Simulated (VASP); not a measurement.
# A VASP study of MoSe2 (PBE + D3(BJ)): structure first, properties next, part 2 of 3

Aim: relax MoSe2 with PBE + D3(BJ), compute its properties on that cell and hold them against experiment. The start is a cell from a database of measured crystal structures.

VASP 6.6.1, plane waves and PAW; the level of theory is named at each step.

So far, gap on the k-mesh (eV): step 2 (relaxing cell and atoms (PBE + D3(BJ))) 0.822; step 3 (second relaxation) 0.822; step 4 (single point with fields (PBE + D3(BJ))) 0.822; step 6 (density of states (PBE + D3(BJ))) 0.752. The relaxed cell has a = 3.275, c = 12.697 Å (conventional setting).

The database entry behind the starting cell has ideal inner coordinates that were not refined, so it need not match the best structure at ambient conditions.

## 7. Vibrations at Γ (PBE + D3(BJ))

Zone-centre modes test whether the atoms sit at a minimum within this cell. IBRION = 6 takes the force constants from differences of forces between displaced cells, so the forces must be tight.

The input, INCAR:

```
SYSTEM = MoSe2
PREC = Accurate
ENCUT = 400
EDIFF = 1E-08
NELM = 100
ISMEAR = 0
SIGMA = 0.05
LREAL = .FALSE.
ALGO = Normal
GGA = PE
IVDW = 12
NBANDS = 32
LASPH = .TRUE.
LORBIT = 11
LWAVE = .FALSE.
LCHARG = .FALSE.
KPAR = 4
IBRION = 6
NFREE = 2
POTIM = 0.015
ISIF = 2
NSW = 1
```

The input, POSCAR:

```
MoSe2
1.0
    3.2752663999      0.0000000000      0.0000000000
   -1.6376332000      2.8364639065      0.0000000000
    0.0000000000      0.0000000000     12.6966344002
Mo Se
2 4
Direct
    0.3333333333      0.6666666667      0.2500000000
    0.6666666667      0.3333333333      0.7500000000
    0.3333333333      0.6666666667      0.6180149227
    0.6666666667      0.3333333333      0.1180149227
    0.3333333333      0.6666666667      0.8819850773
    0.6666666667      0.3333333333      0.3819850773
```

The input, KPOINTS:

```
Automatic mesh
0
Gamma
15 15 4
0 0 0
```

Potentials, in the order of the species: Mo_sv and Se (PBE family, release 64).

Command:

```sh
$ mpirun -np 4 vasp_std
```

Elapsed: 12 min, on 4 MPI ranks of Intel Xeon Platinum 8488C (Sapphire Rapids), shared host; peak memory 5.8 GiB; 38 min of CPU time.

The last energy, forces, stress and levels in OUTCAR belong to the last displaced cell, not to the cell of POSCAR.

This step gave:

```
bands                     : 32
irreducible k-points      : 81
pressure of the cell      : 0.01863 GPa
largest force of the cell : 0.009373 eV/Å
```

Transverse limit, no LO-TO splitting. Modes at Γ, with each element's share of the kinetic energy:

| mode | frequency (cm⁻¹) | symmetry | Mo % | Se % |
| --- | --- | --- | --- | --- |
| 1 | -0.1 | acoustic | 38 | 62 |
| 2 | -0.1 | acoustic | 38 | 62 |
| 3 | -0.1 | acoustic | 38 | 62 |
| 4 | 31.3 | E2g | 38 | 62 |
| 5 | 31.3 | E2g | 38 | 62 |
| 6 | 53.5 | Bg | 39 | 61 |
| 7 | 165.3 | E2u | 0 | 100 |
| 8 | 165.3 | E2u | 0 | 100 |
| 9 | 167.7 | E1g | 0 | 100 |
| 10 | 167.7 | E1g | 0 | 100 |
| 11 | 238.2 | Bu | 0 | 100 |
| 12 | 245.0 | A1g | 0 | 100 |
| 13 | 282.3 | E2g | 62 | 38 |
| 14 | 282.3 | E2g | 62 | 38 |
| 15 | 282.6 | E1u | 62 | 38 |
| 16 | 282.6 | E1u | 62 | 38 |
| 17 | 346.8 | A2u | 62 | 38 |
| 18 | 350.8 | Bg | 61 | 39 |

Displacements in mode 4 (31.3 cm⁻¹), the largest set to 1:
```
Mo1 -1.00 -0.62  0.00
Mo2  1.00  0.62  0.00
Se3  1.00  0.62  0.00
Se4 -1.00 -0.62  0.00
Se5  1.00  0.62  0.00
Se6 -1.00 -0.62  0.00
```

Displacements in mode 15 (282.6 cm⁻¹), the largest set to 1:
```
Mo1  1.00  0.62  0.00
Mo2  1.00  0.62  0.00
Se3 -0.61 -0.38  0.00
Se4 -0.61 -0.38  0.00
Se5 -0.61 -0.38  0.00
Se6 -0.61 -0.38  0.00
```

The three acoustic modes lie within 0.1 cm⁻¹ of zero, and all others are real. By the characters of their eigenvectors the optical modes sort into (cm⁻¹) Raman active: E2g 31, E1g 168, A1g 245, E2g 282; infrared active: E1u 283, A2u 347; silent: Bg 53, E2u 165, Bu 238, Bg 351. B labels carry no number here, since it depends on the setting of the axes. With a centre of inversion no mode is active in both.

## 8. Response to an electric field (PBE + D3(BJ))

The response to a static field gives the electronic dielectric tensor and the Born charges. It needs tightly converged orbitals, hence the small EDIFF.

INCAR, as its differences from that of step 7:

```diff
@@ -6,3 +6,3 @@
 ISMEAR = 0
-SIGMA = 0.05
+SIGMA = 0.01
 LREAL = .FALSE.
@@ -17,6 +17,2 @@
 KPAR = 4
-IBRION = 6
-NFREE = 2
-POTIM = 0.015
-ISIF = 2
-NSW = 1
+LEPSILON = .TRUE.
```

POSCAR is that of step 7.

The input, KPOINTS:

```
Automatic mesh
0
Gamma
18 18 4
0 0 0
```

Command:

```sh
$ mpirun -np 4 vasp_std
```

It took 16 min on 4 MPI ranks; peak memory 5.8 GiB.

Energies printed during the response cycles are not total energies of the cell.

This step gave:

| Quantity | Value |
| --- | --- |
| irreducible k-points | 111 |
| Fermi energy | 6.849 eV |
| pressure | 0.01903 GPa |
| conduction bottom at k | 0.2222, 0.1667, 0 |
| gap on the k-mesh | 0.7490 eV |

Electronic dielectric tensor with local fields:

```
17.11  0.00  0.00
 0.00 17.11  0.00
 0.00  0.00  9.07
```

Born effective charge (e), principal values of the symmetric part by kind of site:

| atom | atoms with these values | low | middle | high | mean |
| --- | --- | --- | --- | --- | --- |
| Mo1 | 2 | -1.80 | -1.80 | -1.12 | -1.57 |
| Se3 | 4 | 0.56 | 0.90 | 0.90 | 0.79 |

In full for Mo1:

```
-1.80  0.00  0.00
 0.00 -1.80  0.00
 0.00  0.00 -1.12
```

The Born charges sum to zero; the printed set may have that rule imposed, so this is no test. Born charges and mode vectors give each infrared mode its dipole; summed over the modes, dipole squared over frequency squared adds 0.426 to the electronic 14.4, for a mean static constant of 14.9.

## 9. Independent-particle dielectric function (PBE + D3(BJ))

LOPTICS sums transitions from filled to empty bands. NBANDS is raised for it.

The input, INCAR:

```
SYSTEM = MoSe2
PREC = Accurate
ENCUT = 400
EDIFF = 1E-06
NELM = 100
ISMEAR = 0
SIGMA = 0.05
LREAL = .FALSE.
ALGO = Normal
GGA = PE
IVDW = 12
NBANDS = 74
LASPH = .TRUE.
LORBIT = 11
LWAVE = .FALSE.
LCHARG = .FALSE.
KPAR = 4
LOPTICS = .TRUE.
NEDOS = 1500
CSHIFT = 0.1
```

POSCAR is that of step 8.

The input, KPOINTS:

```
Automatic mesh
0
Gamma
12 12 3
0 0 0
```

Command:

```sh
$ mpirun -np 4 vasp_std
```

Run time: 44 s. Hardware: 4 MPI ranks; peak memory 1.9 GiB.

These are independent-particle spectra without excitons or local fields, and fine structure depends on the mesh and on CSHIFT.

Numbers from this step:

```yaml
bands: 74
irreducible_k_points: 38
fermi_energy: 6.983 eV
pressure: 0.02082 GPa
conduction_bottom_at_k: 0.1667, 0.1667, 0
gap_on_the_k_mesh: 0.7520 eV
```

The imaginary dielectric function has structure finer than the step of the table below, so its rows give means over 1 eV, whole bins alone (the curve runs from 0 to 25.0 eV). Peaks (eV: height): xx 2.8: 26.3, 3.9: 20.4, 9.8: 5.76; zz 2.4: 9.67, 4.5: 21.5, 8.4: 8.78.

Table of imaginary dielectric function by photon energy; means over each step:

| photon energy (eV) | xx | zz |
| --- | --- | --- |
| 1 | 1.04 | 0.232 |
| 2 | 14.3 | 4.56 |
| 3 | 21.1 | 7.08 |
| 4 | 17.1 | 15.5 |
| 5 | 12.0 | 18.0 |
| 6 | 7.04 | 8.10 |
| 7 | 3.96 | 6.64 |
| 8 | 2.86 | 6.80 |
| 9 | 4.35 | 7.41 |
| 10 | 5.20 | 5.33 |
| 11 | 4.43 | 4.30 |
| 12 | 2.89 | 2.39 |
| 13 | 2.41 | 1.80 |
| 14 | 2.03 | 2.00 |
| 15 | 1.48 | 1.36 |
| 16 | 1.15 | 0.963 |
| 17 | 0.866 | 0.626 |
| 18 | 0.598 | 0.431 |
| 19 | 0.450 | 0.357 |
| 20 | 0.355 | 0.329 |
| 21 | 0.291 | 0.265 |
| 22 | 0.242 | 0.226 |
| 23 | 0.227 | 0.210 |
| 24 | 0.199 | 0.180 |

Real dielectric function against photon energy:

| photon energy (eV) | xx | zz |
| --- | --- | --- |
| 0.0 | 17.9 | 12.5 |
| 0.5 | 18.4 | 12.7 |
| 1.0 | 20.4 | 13.3 |
| 1.5 | 25.6 | 14.9 |
| 2.0 | 25.3 | 19.0 |
| 2.5 | 18.2 | 12.6 |
| 3.0 | 5.23 | 12.5 |
| 3.5 | 6.88 | 17.8 |
| 4.0 | -1.36 | 14.8 |
| 4.5 | -2.05 | 7.61 |
| 5.0 | -3.85 | 1.37 |
| 5.5 | -3.86 | -3.88 |
| 6.0 | -3.34 | -2.04 |
| 6.5 | -3.15 | -0.496 |
| 7.0 | -2.42 | -0.408 |
| 7.5 | -1.19 | 0.284 |
| 8.0 | 0.157 | 1.99 |
| 8.5 | 0.921 | -0.607 |
| 9.0 | 1.10 | -1.52 |
| 9.5 | 0.502 | -3.08 |
| 10.0 | -0.552 | -2.60 |
| 10.5 | -0.703 | -2.74 |
| 11.0 | -2.25 | -2.71 |
| 11.5 | -2.01 | -3.32 |
| 12.0 | -2.03 | -2.71 |
| 12.5 | -1.18 | -2.07 |
| 13.0 | -1.85 | -1.95 |
| 13.5 | -1.21 | -1.25 |
| 14.0 | -1.33 | -1.12 |
| 14.5 | -1.52 | -1.93 |
| 15.0 | -1.37 | -1.59 |
| 15.5 | -1.18 | -1.36 |
| 16.0 | -0.969 | -1.37 |
| 16.5 | -1.07 | -1.20 |
| 17.0 | -0.916 | -0.956 |
| 17.5 | -0.861 | -0.862 |
| 18.0 | -0.667 | -0.736 |
| 18.5 | -0.621 | -0.581 |
| 19.0 | -0.461 | -0.428 |
| 19.5 | -0.399 | -0.355 |
| 20.0 | -0.313 | -0.300 |
| 20.5 | -0.220 | -0.236 |
| 21.0 | -0.171 | -0.177 |
| 21.5 | -0.0837 | -0.0815 |
| 22.0 | -0.0159 | -0.0338 |
| 22.5 | 0.0666 | 0.0430 |
| 23.0 | 0.0542 | 0.0679 |
| 23.5 | 0.136 | 0.101 |
| 24.0 | 0.144 | 0.136 |
| 24.5 | 0.194 | 0.181 |

Its static limit, 16.1, stands beside 14.4 from the response with local fields; local fields, the finite band count and the meshes make the difference. The mean of ε2 over directions passes 5 % of its top at 1.33 eV, against a least direct gap of 1.46 eV on this mesh; what lies under the gap is the tail of the broadening by CSHIFT. The indirect gap (0.72 eV in the band run) doesn't show, since phonons are left out.

## 10. Core levels (PBE + D3(BJ))

Core levels shift with the potential at each site, so they tell like atoms on unlike sites apart.

INCAR, as its differences from that of step 9:

```diff
@@ -11,3 +11,3 @@
 IVDW = 12
-NBANDS = 74
+NBANDS = 32
 LASPH = .TRUE.
@@ -17,4 +17,2 @@
 KPAR = 4
-LOPTICS = .TRUE.
-NEDOS = 1500
-CSHIFT = 0.1
+ICORELEVEL = 1
```

POSCAR is that of step 9.

The input, KPOINTS:

```
Automatic mesh
0
Gamma
8 8 2
0 0 0
```

Command:

```sh
$ mpirun -np 4 vasp_std
```

It took 13 s on 4 MPI ranks; peak memory 0.91 GiB.

These are scalar-relativistic Kohn-Sham levels of the ground state, with no core hole, so they are not binding energies.

Numbers from this step:

* bands: 32
* irreducible k-points: 20
* Fermi energy: 6.998 eV
* pressure: 0.01881 GPa
* conduction bottom at k: 0.25, 0.125, 0
* least direct gap at k: 0.375, 0.25, 0
* gap on the k-mesh: 0.8222 eV
* least direct gap on the k-mesh: 1.654 eV

Kohn-Sham core levels. Core levels, by row:

| atom | shell | level below the valence-band top (eV) |
| --- | --- | --- |
| Mo1 | 1s | 19816 |
| Mo1 | 2s | 2796 |
| Mo1 | 2p | 2499 |
| Mo1 | 3s | 473.6 |
| Mo1 | 3p | 376.3 |
| Mo1 | 3d | 218.1 |
| Mo2 | 1s | 19816 |
| Mo2 | 2s | 2796 |
| Mo2 | 2p | 2499 |
| Mo2 | 3s | 473.6 |
| Mo2 | 3p | 376.3 |
| Mo2 | 3d | 218.1 |
| Se3 | 1s | 12498 |
| Se3 | 2s | 1601 |
| Se3 | 2p | 1408 |
| Se3 | 3s | 208 |
| Se3 | 3p | 147.5 |
| Se3 | 3d | 47.67 |
| Se4 | 1s | 12498 |
| Se4 | 2s | 1601 |
| Se4 | 2p | 1408 |
| Se4 | 3s | 208 |
| Se4 | 3p | 147.5 |
| Se4 | 3d | 47.67 |
| Se5 | 1s | 12498 |
| Se5 | 2s | 1601 |
| Se5 | 2p | 1408 |
| Se5 | 3s | 208 |
| Se5 | 3p | 147.5 |
| Se5 | 3d | 47.67 |
| Se6 | 1s | 12498 |
| Se6 | 2s | 1601 |
| Se6 | 2p | 1408 |
| Se6 | 3s | 208 |
| Se6 | 3p | 147.5 |
| Se6 | 3d | 47.67 |

Atoms of one element give levels within 0.1 eV of each other.

## 11. Bands along the symmetry lines (PBE + D3(BJ) + SOC)

This step: PBE with D3(BJ), spin-orbit coupling; plane waves and PAW (Mo_sv, Se) (VASP 6.6.1).

Levels along the symmetry lines show where the bands peak and cross; KPOINTS_OPT computes them in the converged potential. Spin-orbit coupling needs spinors and the noncollinear program, where each band holds one electron.

INCAR, as its differences from that of step 10:

```diff
@@ -11,4 +11,9 @@
 IVDW = 12
-NBANDS = 32
+LNONCOLLINEAR = .TRUE.
+MAGMOM = 0 0 0 0 0 0 0 0 0 0 0 0 0 0 0 0 0 0
+NBANDS = 64
+GGA_COMPAT = .FALSE.
 LASPH = .TRUE.
+LSORBIT = .TRUE.
+LMAXMIX = 4
 LORBIT = 11
@@ -17,2 +22 @@
 KPAR = 4
-ICORELEVEL = 1
```

POSCAR is that of step 10.

The input, KPOINTS:

```
Automatic mesh
0
Gamma
6 6 2
0 0 0
```

The input, KPOINTS_OPT:

```
Line mode
16
Line-mode
Reciprocal
  0.00000000   0.00000000   0.00000000 GAMMA
  0.50000000   0.00000000   0.00000000 M

  0.50000000   0.00000000   0.00000000 M
  0.33333333   0.33333333   0.00000000 K

  0.33333333   0.33333333   0.00000000 K
  0.00000000   0.00000000   0.00000000 GAMMA

  0.00000000   0.00000000   0.00000000 GAMMA
  0.00000000   0.00000000   0.50000000 A

  0.00000000   0.00000000   0.50000000 A
  0.50000000   0.00000000   0.50000000 L

  0.50000000   0.00000000   0.50000000 L
  0.33333333   0.33333333   0.50000000 H

  0.33333333   0.33333333   0.50000000 H
  0.00000000   0.00000000   0.50000000 A

  0.50000000   0.00000000   0.50000000 L
  0.50000000   0.00000000   0.00000000 M

  0.33333333   0.33333333   0.00000000 K
  0.33333333   0.33333333   0.50000000 H
```

Command:

```sh
$ mpirun -np 4 vasp_ncl
```

It took 4.2 min on 4 MPI ranks; peak memory 2.1 GiB.

Numbers from this step:

- SCF cycles: 15
- bands: 64
- irreducible k-points: 14
- free energy (TOTEN): -42.96 eV
- Fermi energy: 7.002 eV
- pressure: 0.05962 GPa
- least gap on mesh and path: 0.7117 eV
- least direct gap on mesh and path: 1.417 eV
- conduction bottom at k: 0.1778, 0.1778, 0
- least direct gap at k: 0.3333, 0.3333, 0

On-site spin-orbit energy by atom:

| atom | on-site spin-orbit energy (eV) |
| --- | --- |
| Mo1 | -0.197 |
| Mo2 | -0.197 |
| Se3 | -0.041 |
| Se4 | -0.041 |
| Se5 | -0.041 |
| Se6 | -0.041 |

The electronic bands at the labelled points (eV, zero at the valence-band top; v1 is the highest filled band, c1 the lowest empty one):

| point | v4 | v3 | v2 | v1 | c1 | c2 | c3 | c4 |
| --- | --- | --- | --- | --- | --- | --- | --- | --- |
| Γ | -0.68 | -0.68 | 0.00 | 0.00 | 2.31 | 2.31 | 2.40 | 2.40 |
| 0.47 of the way | -1.21 | -1.21 | -1.14 | -1.14 | 1.15 | 1.15 | 1.75 | 1.75 |
| M | -1.11 | -1.11 | -0.87 | -0.87 | 1.53 | 1.53 | 1.59 | 1.59 |
| 0.47 of the way | -0.85 | -0.85 | -0.56 | -0.56 | 1.42 | 1.42 | 1.59 | 1.59 |
| K | -0.59 | -0.59 | -0.28 | -0.28 | 1.14 | 1.14 | 1.15 | 1.15 |
| 0.53 of the way | -1.19 | -1.19 | -1.09 | -1.09 | 0.80 | 0.80 | 1.63 | 1.63 |
| Γ | -0.68 | -0.68 | 0.00 | 0.00 | 2.31 | 2.31 | 2.40 | 2.41 |
| 0.47 of the way | -0.44 | -0.44 | -0.03 | -0.03 | 2.31 | 2.31 | 2.37 | 2.37 |
| A | -0.16 | -0.16 | -0.16 | -0.16 | 2.33 | 2.33 | 2.33 | 2.33 |
| 0.47 of the way | -1.13 | -1.13 | -1.13 | -1.13 | 1.50 | 1.50 | 1.50 | 1.50 |
| L | -1.03 | -1.03 | -1.03 | -1.03 | 1.56 | 1.56 | 1.56 | 1.56 |
| 0.47 of the way | -0.77 | -0.77 | -0.63 | -0.63 | 1.50 | 1.50 | 1.53 | 1.53 |
| H | -0.54 | -0.54 | -0.37 | -0.37 | 1.15 | 1.15 | 1.17 | 1.17 |
| 0.47 of the way | -1.18 | -1.18 | -1.07 | -1.07 | 1.07 | 1.07 | 1.11 | 1.11 |
| A | -0.16 | -0.16 | -0.16 | -0.16 | 2.33 | 2.33 | 2.33 | 2.33 |
| jump to L | -1.03 | -1.03 | -1.03 | -1.03 | 1.56 | 1.56 | 1.56 | 1.56 |
| 0.47 of the way | -1.10 | -1.10 | -0.92 | -0.92 | 1.54 | 1.54 | 1.58 | 1.58 |
| M | -1.11 | -1.11 | -0.87 | -0.87 | 1.53 | 1.53 | 1.59 | 1.59 |
| jump to K | -0.59 | -0.59 | -0.28 | -0.28 | 1.14 | 1.14 | 1.15 | 1.15 |
| 0.53 of the way | -0.57 | -0.57 | -0.32 | -0.32 | 1.14 | 1.14 | 1.16 | 1.16 |
| H | -0.54 | -0.54 | -0.37 | -0.37 | 1.15 | 1.15 | 1.17 | 1.17 |

Of the projections kept (Mo, Se), the largest for each band there; the rest of the weight can lie on other orbitals:

| point | v4 | v3 | v2 | v1 | c1 | c2 | c3 | c4 |
| --- | --- | --- | --- | --- | --- | --- | --- | --- |
| Γ | Se 0.93 | Se 0.93 | Mo 0.72 | Mo 0.72 | Se 0.58 | Se 0.58 | Se 0.61 | Se 0.61 |
| M | Mo 0.60 | Mo 0.60 | Se 0.82 | Se 0.82 | Mo 0.96 | Mo 0.96 | Mo 0.94 | Mo 0.94 |
| K | Mo 0.87 | Mo 0.87 | Mo 0.83 | Mo 0.83 | Mo 0.92 | Mo 0.92 | Mo 0.91 | Mo 0.91 |
| Γ | Se 0.93 | Se 0.93 | Mo 0.72 | Mo 0.72 | Se 0.58 | Se 0.58 | Se 0.61 | Se 0.61 |
| A | Mo 0.62 | Mo 0.62 | Mo 0.62 | Mo 0.62 | Se 0.59 | Se 0.59 | Se 0.59 | Se 0.59 |
| L | Se 0.79 | Se 0.79 | Se 0.79 | Se 0.79 | Mo 0.96 | Mo 0.95 | Mo 0.95 | Mo 0.96 |

The gap moves by -0.01 eV against PBE with D3(BJ), which ran on another mesh.

On this path the gap is indirect, 0.71 eV, with the valence top at Γ and the conduction bottom between K and Γ. The least direct gap is 1.42 eV.

## 12. Starting orbitals for the hybrid

This step: PBE; plane waves and PAW (Mo_sv, Se) (VASP 6.6.1).

A hybrid converges badly from random orbitals, so a cheap semilocal run writes a WAVECAR on the same mesh first.

The input, INCAR:

```
SYSTEM = MoSe2
PREC = Accurate
ENCUT = 400
EDIFF = 1E-05
NELM = 100
ISMEAR = 0
SIGMA = 0.05
LREAL = .FALSE.
ALGO = Normal
GGA = PE
NBANDS = 32
LASPH = .TRUE.
LORBIT = 11
LWAVE = .TRUE.
LCHARG = .FALSE.
KPAR = 2
NCORE = 2
```

POSCAR is that of step 11.

The input, KPOINTS:

```
Automatic mesh
0
Gamma
5 5 1
0 0 0
```

Command:

```sh
$ mpirun -np 4 vasp_std
```

It took 6 s on 4 MPI ranks; peak memory 0.68 GiB; 22 s of CPU time.

At this level the cell is under a pressure of 4.2 GPa, so at these settings it is away from equilibrium.

A gap read on the k-mesh alone can miss the band edges.

Numbers from this step:

```
SCF cycles                     : 14
bands                          : 32
irreducible k-points           : 5
free energy (TOTEN)            : -39.74 eV
Fermi energy                   : 7.183 eV
pressure                       : 4.220 GPa
conduction bottom at k         : 0.2, 0.2, 0
least direct gap at k          : 0.2, 0.2, 0
gap on the k-mesh              : 0.7442 eV
least direct gap on the k-mesh : 1.753 eV
```

## 13. Bands along the symmetry lines (HSE06)

This step: HSE06; plane waves and PAW (Mo_sv, Se) (VASP 6.6.1).

HSE06 mixes in a quarter of exact exchange at short range, at far higher cost; in semiconductors this cures much of the gap error, while metals seldom gain.

The input, INCAR:

```
SYSTEM = MoSe2
PREC = Accurate
ENCUT = 400
EDIFF = 1E-06
NELM = 100
ISMEAR = 0
SIGMA = 0.05
LREAL = .FALSE.
ALGO = Normal
LHFCALC = .TRUE.
AEXX = 0.25
GGA = PE
HFSCREEN = 0.2
LASPH = .TRUE.
NBANDS = 32
PRECFOCK = Fast
LORBIT = 11
LWAVE = .FALSE.
LCHARG = .FALSE.
KPAR = 2
```

POSCAR is that of step 12.

KPOINTS is that of step 12.

KPOINTS_OPT, as its differences from that of step 11:

```diff
@@ -1,3 +1,3 @@
 Line mode
-16
+6
 Line-mode
```

The WAVECAR or CHGCAR of an earlier step is read.

Command:

```sh
$ mpirun -np 4 vasp_std
```

It took 25 min on 4 MPI ranks; peak memory 1.2 GiB; 82 min of CPU time.

The k-mesh is coarse for exact exchange; levels may shift by about 0.1 eV on a finer one. The PAW data sets were made with PBE, which is usual practice but a small mismatch for other functionals.

This step gave:

* SCF cycles: 9
* free energy (TOTEN): -48.02 eV
* Fermi energy: 6.64 eV
* least gap on mesh and path: 1.236 eV
* least direct gap on mesh and path: 1.930 eV
* least direct gap at k: 0.3333, 0.3333, 0

The electronic bands at the labelled points (eV, zero at the valence-band top; v1 is the highest filled band, c1 the lowest empty one):

| point | v4 | v3 | v2 | v1 | c1 | c2 | c3 | c4 |
| --- | --- | --- | --- | --- | --- | --- | --- | --- |
| Γ | -1.64 | -1.34 | -0.84 | 0.00 | 3.12 | 3.14 | 3.22 | 3.25 |
| 0.40 of the way | -2.08 | -1.35 | -1.18 | -1.04 | 1.88 | 2.49 | 2.54 | 2.68 |
| M | -1.44 | -1.39 | -1.30 | -1.04 | 2.13 | 2.20 | 2.40 | 2.83 |
| 0.40 of the way | -2.46 | -2.39 | -0.96 | -0.69 | 2.02 | 2.21 | 2.59 | 2.97 |
| K | -2.74 | -2.74 | -0.57 | -0.30 | 1.63 | 1.63 | 2.09 | 3.35 |
| 0.60 of the way | -1.67 | -1.36 | -1.19 | -1.19 | 1.54 | 2.30 | 2.38 | 2.48 |
| Γ | -1.64 | -1.34 | -0.84 | 0.00 | 3.12 | 3.14 | 3.22 | 3.23 |
| 0.40 of the way | -1.65 | -1.65 | -0.59 | -0.03 | 3.12 | 3.12 | 3.18 | 3.20 |
| A | -1.68 | -1.68 | -0.20 | -0.20 | 3.13 | 3.13 | 3.14 | 3.17 |
| 0.40 of the way | -1.89 | -1.89 | -1.04 | -1.04 | 2.19 | 2.19 | 2.65 | 2.65 |
| L | -1.35 | -1.35 | -1.21 | -1.21 | 2.16 | 2.16 | 2.64 | 2.64 |
| 0.40 of the way | -2.54 | -2.54 | -0.81 | -0.81 | 2.11 | 2.11 | 2.74 | 2.74 |
| H | -3.02 | -3.02 | -0.45 | -0.45 | 1.64 | 1.64 | 2.69 | 2.69 |
| 0.40 of the way | -2.00 | -2.00 | -1.20 | -1.20 | 1.66 | 1.66 | 2.50 | 2.50 |
| A | -1.68 | -1.68 | -0.20 | -0.20 | 3.13 | 3.13 | 3.14 | 3.20 |
| jump to L | -1.35 | -1.35 | -1.21 | -1.21 | 2.16 | 2.16 | 2.64 | 2.64 |
| 0.60 of the way | -1.42 | -1.35 | -1.31 | -1.07 | 2.13 | 2.19 | 2.45 | 2.80 |
| M | -1.44 | -1.39 | -1.30 | -1.04 | 2.13 | 2.20 | 2.40 | 2.83 |
| jump to K | -2.74 | -2.74 | -0.57 | -0.30 | 1.63 | 1.63 | 2.09 | 3.35 |
| 0.60 of the way | -2.89 | -2.89 | -0.52 | -0.37 | 1.64 | 1.64 | 2.33 | 3.10 |
| H | -3.02 | -3.02 | -0.45 | -0.45 | 1.64 | 1.64 | 2.69 | 2.69 |

Of the projections kept (Mo, Se), the largest for each band there; the rest of the weight can lie on other orbitals:

| point | v4 | v3 | v2 | v1 | c1 | c2 | c3 | c4 |
| --- | --- | --- | --- | --- | --- | --- | --- | --- |
| Γ | Mo 0.65 | Mo 0.86 | Se 0.94 | Mo 0.71 | Se 0.57 | Se 0.58 | Se 0.61 | Se 0.64 |
| M | Mo 0.64 | Se 0.85 | Mo 0.75 | Se 0.82 | Mo 0.96 | Mo 0.94 | Mo 0.91 | Mo 0.90 |
| K | Se 0.65 | Se 0.65 | Mo 0.87 | Mo 0.83 | Mo 0.92 | Mo 0.92 | Mo 0.76 | Mo 0.80 |
| Γ | Mo 0.65 | Mo 0.86 | Se 0.94 | Mo 0.71 | Se 0.57 | Se 0.58 | Se 0.61 | Se 0.61 |
| A | Mo 0.64 | Mo 0.64 | Mo 0.62 | Mo 0.62 | Se 0.59 | Se 0.59 | Se 0.59 | Se 0.59 |
| L | Mo 0.70 | Mo 0.70 | Se 0.83 | Se 0.83 | Mo 0.95 | Mo 0.95 | Mo 0.90 | Mo 0.90 |

Force by atom:

| atom | x (eV/Å) | y (eV/Å) | z (eV/Å) | size |
| --- | --- | --- | --- | --- |
| Mo1 | 0.000 | 0.000 | 0.000 | 0.000 |
| Mo2 | 0.000 | 0.000 | 0.000 | 0.000 |
| Se3 | 0.000 | 0.000 | 0.638 | 0.638 |
| Se4 | 0.000 | 0.000 | 0.638 | 0.638 |
| Se5 | 0.000 | 0.000 | -0.638 | 0.638 |
| Se6 | 0.000 | 0.000 | -0.638 | 0.638 |

The gap moves by +0.52 eV against PBE with D3(BJ), which ran on another mesh.

[end of part 2 of 3]

[Lines on the potential files, build, host, timing and source positions are cut from VASP's logs without a mark.]

[Logs are printed without paths, hosts, clocks, repeated set-up lines and the standing remarks that a program may print on its own settings, such as how far it seeks lower states.]

[Hosts, paths, dates, database ids (printed as entryN), source tags and the programs' standing remarks are cut or masked in the printed files.]

[A measured line is paired with the nearest computed mode of its activity, which favours agreement.]

[In band tables of VASP the shares of atoms and orbitals are scaled to a sum of 1 inside the atoms' spheres.]
